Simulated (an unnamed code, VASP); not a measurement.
# SiC (Moissanite 3C) in two plane-wave programs, part 2 of 2

Aim: how closely do two programs agree when they are given the same cell, functional and k mesh? The structure shown is the end of the unnamed-code relaxation below.

VASP 6.6.1 and the unnamed code.

So far. Step 3 (VASP: single point, PBE, pair 1): The run ends at a pressure of -1.26 GPa.

**6. VASP: single point, PBE, pair 2 (continued)**

Level of this step: PBE; plane waves and PAW (C, Si) (VASP).

Numbers of over 12 decimals in the logs are rounded to 6 here.

From OUTCAR (step 6):

```text
  Total       -0.0221720     -0.0221720     -0.8964994      0.0000000      0.0000000     -0.0000000
  in kB       -1.6739510     -1.6739510    -67.6843835      0.0000000      0.0000000     -0.0000000
  external PRESSURE =     -23.6774285 kB  Pullay stress =       0.0000000 kB

 POSITION                                       TOTAL-FORCE (eV/Angst)
 -----------------------------------------------------------------------------------
      3.26930      3.26930      3.35048        -0.000000     -0.000000      0.000000
      0.00000      0.00000      0.00000         0.000000      0.000000     -0.000000
 -----------------------------------------------------------------------------------
    total drift:                                0.000000      0.000000      0.000000

  FREE ENERGIE OF THE ION-ELECTRON SYSTEM (eV)
  ---------------------------------------------------
  free  energy   TOTEN  =       -15.0537680665 eV

  energy  without entropy=      -15.0537680665  energy(sigma->0) =      -15.05376807

[... 1 part as in an earlier step ...]

[... 2 further parts left out ...]
[key lines of the parts left out:]
E-fermi :   8.5112
```

The run ends at a pressure of -2.37 GPa.

**7. Differences**

Both answers:

| quantity | unnamed code | VASP | difference |
| --- | --- | --- | --- |
| pressure (GPa) | -2.20 | -2.37 | +0.17 |
| gap on the k mesh (eV) | 1.255 | 1.253 | +0.002 |

A gap on the mesh is an upper bound, since the band edges may lie between its points.

**8. The unnamed code: relaxation, PBE**

This run makes the geometry at which the two programs are then compared. The cell compared in this pair holds 21.34 Å³, against 21.22 Å³ for the pair before.

The structure compared here is the end of the unnamed-code relaxation.

Input file input.yaml:

```yaml
crystal:
  lattice:
    - [0.0, 2.1795315108, 2.255552067]
    - [2.1795315108, 0.0, 2.255552067]
    - [2.1795315108, 2.1795315108, 0.0]
  atoms:
    - { symbol: C, position: [0.75, 0.75, 0.75] }
    - { symbol: Si, position: [0.0, 0.0, 0.0] }
  conventional_axes: [[-1, 1, 1], [1, -1, 1], [1, 1, -1]]
kpoints:
  mp_grid: { grid: [12, 12, 12] }
hamiltonian:
  xc: pbe
  pseudopotentials: { kind: paw, paw: { folder: soft_1 } }
scf:
  occupations: { method: gaussian, width: 0.02 }
output:
  forces: true
  stress: true
  eigenvalues: true
relax:
  adjacent_minimum: "off"
  f_tol: 0.001
  max_steps: 60
  cell: { stress_tol: 0.01, fix: [c, angles] }
```

Run with:

```console
$ dft run input.yaml --threads 4 --pin off --max-ram 10240MiB --backend cpu --events-out ev --progress --plain --runs-dir out
```

The program printed:

```text
[...]
Crystal: 2 atoms, lattice volume = 21.429 Å³
Basis set: ecut = 420 eV, 411 PW (Γ), exchange–correlation on 48×48×48 points (8 copies of the dense FFT grid, shifted against one another)
Bands: 8, of which v1, the nominal top of the filled ones, is band 4 counted from 1 (3 counted from 0)
Symmetry: 8 space group operations
[...]
k-points: 163 of 1728 (time reversal used)
[...]
P = ⅓ Tr σ = -3.3375 GPa (-33.375 kbar)
--- Band table (eV; the first three rows and the last of 163) ---
[...]
--- Relaxed structure (3 steps of the walk, 3 accepted, 1 SCFs on fresh bases) ---
[...]
cell:  # Å, volume = 21.3365 Å³
    - [0, 2.174804, 2.255552067]
    - [2.174804, 0, 2.255552067]
    - [2.174804, 2.174804, 0]
  atoms:
    - { symbol: C, position: [0.75, 0.75, 0.750000] }
    - { symbol: Si, position: [0, 0, 0] }
[key lines of the parts left out:]
SCF converged after 5 iterations
Free energy (F): -887.143714 eV
Fermi energy:    9.790031 eV
```

Wall time 3.3 s (4 threads of Arm Neoverse V2, shared host); peak memory 0.33 GiB.

**9. VASP: single point, PBE, pair 3**

The same cell, functional, mesh and smearing now go to VASP, with its own data sets.

Input file INCAR:

```
SYSTEM = SiC
PREC = Accurate
ENCUT = 600
EDIFF = 1E-06
NELM = 120
ISMEAR = 0
SIGMA = 0.02
LREAL = .FALSE.
ALGO = Normal
GGA = PE
NBANDS = 10
LORBIT = 11
LWAVE = .FALSE.
LCHARG = .FALSE.
ISIF = 2
LASPH = .TRUE.
GGA_COMPAT = .FALSE.
EFERMI = MIDGAP
```

Input file POSCAR:

```
SiC
1.0
    0.0000000000      2.1748044602      2.2555520670
    2.1748044602      0.0000000000      2.2555520670
    2.1748044602      2.1748044602      0.0000000000
C Si
1 1
Direct
    0.7500000000      0.7500000000      0.7500000000
    0.0000000000      0.0000000000      0.0000000000
```

Input file KPOINTS:

```
Automatic mesh
0
Gamma
12 12 12
0 0 0
```

Potentials, in the order of the species: C and Si (PBE family, release 64).

Run with:

```console
$ mpirun -np 1 vasp_std
```

The program printed:

```text
[... set-up lines as in an earlier step ...]
 entering main loop
       N       E                     dE             d eps       ncg     rms          rms(c)
DAV:   1     0.567071059690E+01    0.56707E+01   -0.43139E+03  3356   0.759E+02
DAV:   2    -0.161364866133E+02   -0.21807E+02   -0.20602E+02  4358   0.117E+02
DAV:   3    -0.168097315555E+02   -0.67324E+00   -0.67201E+00  3826   0.182E+01
DAV:   4    -0.168125965536E+02   -0.28650E-02   -0.28647E-02  3760   0.150E+00
[...]
DAV:  10    -0.150429921864E+02   -0.11216E-03   -0.22535E-04  3634   0.992E-02    0.246E-02
DAV:  11    -0.150429945748E+02   -0.23884E-05   -0.42161E-05  3760   0.357E-02    0.599E-03
DAV:  12    -0.150429949881E+02   -0.41328E-06   -0.16407E-06  2158   0.879E-03
   1 F= -.15042995E+02 E0= -.15042995E+02  d E =0.000000E+00
```

Parts of OUTCAR (step 9):

```text
  Total       -0.0211082     -0.0211082     -1.3562082      0.0000000     -0.0000000      0.0000000
  in kB       -1.5850354     -1.5850354   -101.8388940      0.0000000     -0.0000000      0.0000000
  external PRESSURE =     -35.0029883 kB  Pullay stress =       0.0000000 kB

 POSITION                                       TOTAL-FORCE (eV/Angst)
 -----------------------------------------------------------------------------------
      3.26221      3.26221      3.38333        -0.000000      0.000000     -0.000000
      0.00000      0.00000      0.00000         0.000000      0.000000      0.000000
 -----------------------------------------------------------------------------------
    total drift:                                0.000000      0.000000      0.000000

  FREE ENERGIE OF THE ION-ELECTRON SYSTEM (eV)
  ---------------------------------------------------
  free  energy   TOTEN  =       -15.0429949881 eV

  energy  without entropy=      -15.0429949881  energy(sigma->0) =      -15.04299499

[... 1 part as in an earlier step ...]

[... 2 further parts left out ...]
[key lines of the parts left out:]
E-fermi :   8.4555
```

The run ends at a pressure of -3.50 GPa.

**10. Side by side**

Compared:

| quantity | unnamed code | VASP | difference |
| --- | --- | --- | --- |
| pressure (GPa) | -3.34 | -3.50 | +0.16 |
| gap on the k mesh (eV) | 1.198 | 1.196 | +0.002 |

A gap on the mesh is an upper bound, since the band edges may lie between its points.

**11. What came out**

- difference in gap on the k mesh (single point, PBE, pair 1): 0.0022 eV
- difference in gap on the k mesh (single point, PBE, pair 2): 0.0023 eV
- difference in gap on the k mesh (single point, PBE, pair 3): 0.0022 eV

The difference in gap on the k mesh is 0.0023 eV (single point, PBE, pair 2), within the 0.08 eV picked in this series as the mark of a large difference. 5 further pairs of this series are not shown here. Such differences can come from data sets, numerical settings and the points named under the comparisons, not from the functional's error against experiment.

[Lines on the potential files, build, host, timing and source positions are cut from VASP's logs without a mark.]

[Logs are printed without paths, hosts, clocks, repeated set-up lines and the standing remarks that a program may print on its own settings, such as how far it seeks lower states.]

[Hosts, paths, dates, database ids (printed as entryN), source tags and the programs' standing remarks are cut or masked in the printed files.]

[VASP runs that did not converge can be left out without a line of their own.]
